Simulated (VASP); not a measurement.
# CdF2: F into a neighbouring F vacancy, part 2 of 2

Wanted: the minimum-energy path in CdF2 for this move: F into a neighbouring F vacancy. The start is a cell from a database of measured crystal structures.

VASP 6.6.1; PBEsol; plane waves and PAW (Cd, F).

So far. Step 3 (Relax the start): The run ended after 14 ionic steps, 0.990 eV below its first step, once the forces on the free atoms met EDIFFG = -0.05. Step 4 (Relax the end): The run ended after 14 ionic steps, 1.060 eV below its first step, once the forces on the free atoms met EDIFFG = -0.05.

### Step 5. Nudged elastic band

Images on a straight line between the ends relax across the path, while springs keep them spaced along it.

This cell carries charge +1, set by NELECT and balanced by a uniform background.

Input file INCAR:

```
SYSTEM = Cd12F23
PREC = Normal
ENCUT = 400
EDIFF = 1E-05
NELM = 120
ISMEAR = 0
SIGMA = 0.05
LREAL = Auto
ALGO = Fast
GGA = PS
NELECT = 304
LWAVE = .FALSE.
LCHARG = .FALSE.
NCORE = 2
IMAGES = 3
SPRING = -5
IBRION = 1
POTIM = 0.3
NSW = 50
EDIFFG = -0.05
ISYM = 0
ISIF = 0
```

Input file POSCAR:

```
Cd12F23
1.0
    0.0000000000      5.3970555238      5.3970555238
    5.3970555238      0.0000000000      5.3970555238
    8.0955832857      8.0955832857      0.0000000000
Cd F
12 23
Direct
    0.9993115709      0.9994045171      0.0022025150
    0.0036134948      0.0037139101      0.3266675623
    0.0014009554      0.0015503814      0.6650944267
    0.9975124694      0.4977792857      0.0022219565
    0.9847906919      0.5043846585      0.3377773323
    0.0040366381      0.4987937711      0.6634535292
    0.4976833126      0.9972577414      0.0022893536
    0.5042567870      0.9847332913      0.3379041951
    0.4987364510      0.0041498921      0.6635048895
    0.5091840721      0.5091402053      0.9824232548
    0.5044156625      0.5042845282      0.3376811387
    0.4964658572      0.4966093388      0.6717230174
    0.3727670021      0.3729056940      0.5890029357
    0.3745219501      0.3741867155      0.9135238244
    0.3764389422      0.8737551949      0.2497714824
    0.3728318033      0.8730762043      0.5856514810
    0.3743085098      0.8790224769      0.9140709189
    0.8737580607      0.3764335752      0.2498171844
    0.8728573306      0.3729901940      0.5857031864
    0.8791778532      0.3745789457      0.9139635368
    0.8742897380      0.8742500082      0.2503509675
    0.8852790231      0.8850756212      0.5642691470
    0.8619222725      0.8620681177      0.9417429024
    0.1248851908      0.1250119785      0.0836258210
    0.1469074820      0.1471299880      0.4014928863
    0.1192151672      0.1189832795      0.7537425392
    0.1494258777      0.6013696366      0.0972136978
    0.1466377598      0.6022744073      0.4040476017
    0.1124338342      0.6354865419      0.7513097320
    0.6016389787      0.1493868724      0.0973175252
    0.6023591316      0.1464478271      0.4041439756
    0.6353157948      0.1123193323      0.7513266034
    0.6020185705      0.6020561508      0.0975961498
    0.6208478006      0.6209146182      0.4240693610
    0.6335534295      0.6338537245      0.7398629337
```

Input file KPOINTS:

```
Automatic mesh
0
Gamma
2 2 1
0 0 0
```

Input file 00/POSCAR:

```
Cd12F23
1.0
    0.0000000000      5.3970555238      5.3970555238
    5.3970555238      0.0000000000      5.3970555238
    8.0955832857      8.0955832857      0.0000000000
Cd F
12 23
Direct
    0.9993115709      0.9994045171      0.0022025150
    0.0036134948      0.0037139101      0.3266675623
    0.0014009554      0.0015503814      0.6650944267
    0.9975124694      0.4977792857      0.0022219565
    0.9847906919      0.5043846585      0.3377773323
    0.0040366381      0.4987937711      0.6634535292
    0.4976833126      0.9972577414      0.0022893536
    0.5042567870      0.9847332913      0.3379041951
    0.4987364510      0.0041498921      0.6635048895
    0.5091840721      0.5091402053      0.9824232548
    0.5044156625      0.5042845282      0.3376811387
    0.4964658572      0.4966093388      0.6717230174
    0.3727670021      0.3729056940      0.5890029357
    0.3745219501      0.3741867155      0.9135238244
    0.3764389422      0.8737551949      0.2497714824
    0.3728318033      0.8730762043      0.5856514810
    0.3743085098      0.8790224769      0.9140709189
    0.8737580607      0.3764335752      0.2498171844
    0.8728573306      0.3729901940      0.5857031864
    0.8791778532      0.3745789457      0.9139635368
    0.8742897380      0.8742500082      0.2503509675
    0.8852790231      0.8850756212      0.5642691470
    0.8619222725      0.8620681177      0.9417429024
    0.1248851908      0.1250119785      0.0836258210
    0.1469074820      0.1471299880      0.4014928863
    0.1192151672      0.1189832795      0.7537425392
    0.1494258777      0.6013696366      0.0972136978
    0.1466377598      0.6022744073      0.4040476017
    0.1124338342      0.6354865419      0.7513097320
    0.6016389787      0.1493868724      0.0973175252
    0.6023591316      0.1464478271      0.4041439756
    0.6353157948      0.1123193323      0.7513266034
    0.6020185705      0.6020561508      0.0975961498
    0.6208478006      0.6209146182      0.4240693610
    0.6335534295      0.6338537245      0.7398629337
```

Input file 01/POSCAR:

```
Cd12F23
1.0
    0.0000000000      5.3970555238      5.3970555238
    5.3970555238      0.0000000000      5.3970555238
    8.0955832857      8.0955832857      0.0000000000
Cd F
12 23
Direct
    1.0000716240      1.0003740481      0.0005305572
    0.0013199065      0.0016153499      0.3273824474
   -0.0015996568     -0.0011848047      0.6699959537
    0.9980870219      0.4972470535      0.0026398366
    0.9873215008      0.5069832888      0.3356763801
    0.0032332660      0.4995820976      0.6639589164
    0.4969213166      0.9981606432      0.0026922399
    0.5067840859      0.9873897394      0.3357727797
    0.4994254902      0.0035688352      0.6639362742
    0.5061913191      0.5063924230      0.9874475516
    0.5020329323      0.5022737626      0.3384288176
    0.4971057924      0.4975016288      0.6701376765
    0.3730046113      0.3733261155      0.5876338476
    0.3757269509      0.3757667901      0.9136209597
    0.3703936058      0.8796443314      0.2531436118
    0.3669307513      0.8792290367      0.5817406096
    0.3773379376      0.8753229440      0.9145278932
    0.8794968275      0.3705913608      0.2530959091
    0.8789137015      0.3672888908      0.5817829598
    0.8752104917      0.3776970166      0.9145311650
    0.8752207832      0.8753456432      0.2485757450
    0.8880082481      0.8880734096      0.5656591362
    0.8627440486      0.8630741344      0.9380833314
    0.1251543716      0.1254589088      0.0822576070
    0.1982671067      0.1985731107      0.3674830812
    0.1204842046      0.1205182753      0.7537435303
    0.1434853599      0.6077496585      0.0933249762
    0.1405514086      0.6081483678      0.4074248249
    0.1153262685      0.6316881222      0.7518165840
    0.6076959530      0.1436727220      0.0933821760
    0.6080380108      0.1406687811      0.4074785924
    0.6313649368      0.1155552144      0.7518358618
    0.6048231281      0.6052972720      0.0989876299
    0.6217949754      0.6220007867      0.4222888370
    0.6342582308      0.6347425655      0.7363498749
```

Input file 02/POSCAR:

```
Cd12F23
1.0
    0.0000000000      5.3970555238      5.3970555238
    5.3970555238      0.0000000000      5.3970555238
    8.0955832857      8.0955832857      0.0000000000
Cd F
12 23
Direct
    1.0008316772      1.0013435791     -0.0011414006
   -0.0009736818     -0.0004832104      0.3280973326
   -0.0046002691     -0.0039199909      0.6748974808
    0.9986615744      0.4967148214      0.0030577167
    0.9898523096      0.5095819190      0.3335754279
    0.0024298940      0.5003704240      0.6644643037
    0.4961593207      0.9990635450      0.0030951262
    0.5093113848      0.9900461875      0.3336413642
    0.5001145294      0.0029877782      0.6643676588
    0.5031985661      0.5036446407      0.9924718485
    0.4996502021      0.5002629970      0.3391764965
    0.4977457276      0.4983939188      0.6685523357
    0.3732422205      0.3737465370      0.5862647595
    0.3769319518      0.3773468648      0.9137180950
    0.3643482694      0.8855334679      0.2565157412
    0.3610296993      0.8853818691      0.5778297382
    0.3803673655      0.8716234111      0.9149848676
    0.8852355943      0.3647491464      0.2563746338
    0.8849700724      0.3615875877      0.5778627331
    0.8712431302      0.3808150876      0.9150987932
    0.8761518283      0.8764412781      0.2468005226
    0.8907374731      0.8910711981      0.5670491253
    0.8635658246      0.8640801512      0.9344237604
    0.1254235523      0.1259058392      0.0808893930
    0.2496267315      0.2500162334      0.3334732760
    0.1217532420      0.1220532712      0.7537445214
    0.1375448421      0.6141296804      0.0894362546
    0.1344650574      0.6140223284      0.4108020480
    0.1182187028      0.6278897024      0.7523234360
    0.6137529274      0.1379585715      0.0894468268
    0.6137168899      0.1348897351      0.4108132093
    0.6274140788      0.1187910964      0.7523451202
    0.6076276858      0.6085383933      0.1003791100
    0.6227421502      0.6230869552      0.4205083131
    0.6349630321      0.6356314065      0.7328368161
```

Input file 03/POSCAR:

```
Cd12F23
1.0
    0.0000000000      5.3970555238      5.3970555238
    5.3970555238      0.0000000000      5.3970555238
    8.0955832857      8.0955832857      0.0000000000
Cd F
12 23
Direct
    1.0015917304      1.0023131101     -0.0028133583
   -0.0032672701     -0.0025817706      0.3288122177
   -0.0076008813     -0.0066551770      0.6797990078
    0.9992361269      0.4961825892      0.0034755968
    0.9923831184      0.5121805492      0.3314744757
    0.0016265219      0.5011587504      0.6649696910
    0.4953973248      0.9999664468      0.0034980125
    0.5118386838      0.9927026356      0.3315099488
    0.5008035687      0.0024067212      0.6647990435
    0.5002058131      0.5008968584      0.9974961454
    0.4972674719      0.4982522314      0.3399241753
    0.4983856628      0.4992862089      0.6669669948
    0.3734798297      0.3741669586      0.5848956715
    0.3781369527      0.3789269394      0.9138152303
    0.3583029330      0.8914226044      0.2598878707
    0.3551286474      0.8915347015      0.5739188668
    0.3833967933      0.8679238782      0.9154418419
    0.8909743611      0.3589069319      0.2596533585
    0.8910264434      0.3558862846      0.5739425065
    0.8672757688      0.3839331586      0.9156664214
    0.8770828734      0.8775369130      0.2450253002
    0.8934666981      0.8940689866      0.5684391145
    0.8643876007      0.8650861680      0.9307641895
    0.1256927330      0.1263527696      0.0795211789
    0.3009863562      0.3014593560      0.2994634709
    0.1230222795      0.1235882670      0.7537455126
    0.1316043243      0.6205097023      0.0855475331
    0.1283787061      0.6198962890      0.4141792712
    0.1211111372      0.6240912827      0.7528302880
    0.6198099018      0.1322444210      0.0855114776
    0.6193957690      0.1291106891      0.4141478262
    0.6234632209      0.1220269785      0.7528543787
    0.6104322434      0.6117795146      0.1017705900
    0.6236893249      0.6241731236      0.4187277891
    0.6356678335      0.6365202476      0.7293237572
```

Input file 04/POSCAR:

```
Cd12F23
1.0
    0.0000000000      5.3970555238      5.3970555238
    5.3970555238      0.0000000000      5.3970555238
    8.0955832857      8.0955832857      0.0000000000
Cd F
12 23
Direct
    1.0023517835      1.0032826411     -0.0044853161
   -0.0055608584     -0.0046803309      0.3295271029
   -0.0106014936     -0.0093903632      0.6847005348
    0.9998106794      0.4956503570      0.0038934769
    0.9949139273      0.5147791795      0.3293735235
    0.0008231499      0.5019470769      0.6654750782
    0.4946353288      1.0008693486      0.0039008988
    0.5143659827      0.9953590837      0.3293785334
    0.5014926079      0.0018256643      0.6652304282
    0.4972130601      0.4981490761      1.0025204422
    0.4948847417      0.4962414658      0.3406718542
    0.4990255980      0.5001784989      0.6653816539
    0.3737174389      0.3745873801      0.5835265834
    0.3793419535      0.3805070141      0.9139123656
    0.3522575966      0.8973117409      0.2632600001
    0.3492275954      0.8976875339      0.5700079954
    0.3864262211      0.8642243453      0.9158988162
    0.8967131279      0.3530647175      0.2629320832
    0.8970828143      0.3501849814      0.5700222799
    0.8633084073      0.3870512295      0.9162340496
    0.8780139186      0.8786325480      0.2432500777
    0.8961959231      0.8970667750      0.5698291036
    0.8652093768      0.8660921847      0.9271046185
    0.1259619138      0.1267996999      0.0781529649
    0.3523459809      0.3529024787      0.2654536658
    0.1242913169      0.1251232628      0.7537465037
    0.1256638065      0.6268897242      0.0816588115
    0.1222923549      0.6257702495      0.4175564944
    0.1240035715      0.6202928630      0.7533371400
    0.6258668761      0.1265302706      0.0815761284
    0.6250746482      0.1233316431      0.4174824430
    0.6195123629      0.1252628606      0.7533636371
    0.6132368010      0.6150206358      0.1031620701
    0.6246364997      0.6252592921      0.4169472652
    0.6363726348      0.6374090886      0.7258106984
```

PAW data sets: Cd and F (PBE family, release 64).

On the command line:

```
$ mpirun -np 6 vasp_std
```

Elapsed: 19 min, on 6 MPI ranks of AMD EPYC 7R13 (Zen 3), shared host; peak memory 1.5 GiB.

Images along the path:

```tsv
image	path (A)	energy (eV)	F25: x, y, z (Å)
0	0.000	0.0000	4.044, 4.043, 1.587
1	0.634	0.1609	4.034, 4.032, 2.104
2	1.265	0.3316	4.048, 4.046, 2.698
3	1.897	0.1583	4.065, 4.062, 3.290
4	2.532	0.0010	4.054, 4.051, 3.806
```

This step gave:

```yaml
electronic_cycles: 71
path_length: 2.532 Å
barrier: 0.3316 eV
barrier_in_the_reverse_direction: 0.3307 eV
barrier_from_a_spline_through_the_images: 0.3316 eV
reaction_energy: 9.50e-4 eV
```

What the program prints for this run, and its count of cycles, belong to image 1; the force that counts for the threshold is the band's, across the path.

### Step 6. Outcome

| Property | Result |
| --- | --- |
| hop | F into a neighbouring F vacancy |
| barrier | 0.332 eV |
| barrier in the reverse direction | 0.331 eV |
| barrier from a spline through the images | 0.332 eV |
| reaction energy | 9.5e-4 eV |
| path length | 2.53 Å |

In words: The barrier is 0.33 eV forwards and 0.33 eV backwards. With an attempt frequency of 10¹³ per second, taken as a typical value, this barrier gives about 10^7 hops a second at 300 K. Both ends are alike and an image sits at the midpoint, which is the saddle if the path is symmetric. The band met its force threshold after 11 steps. Cell and mesh are small and were not tested. The band started on a straight line, so other routes may lie lower.

[Lines on the potential files, build, host, timing and source positions are cut from VASP's logs without a mark.]

[Logs are printed without paths, hosts, clocks, repeated set-up lines and the standing remarks that a program may print on its own settings, such as how far it seeks lower states.]

[Hosts, paths, dates, database ids (printed as entryN), source tags and the programs' standing remarks are cut or masked in the printed files.]

[Runs that stopped without an error message from VASP are left out.]
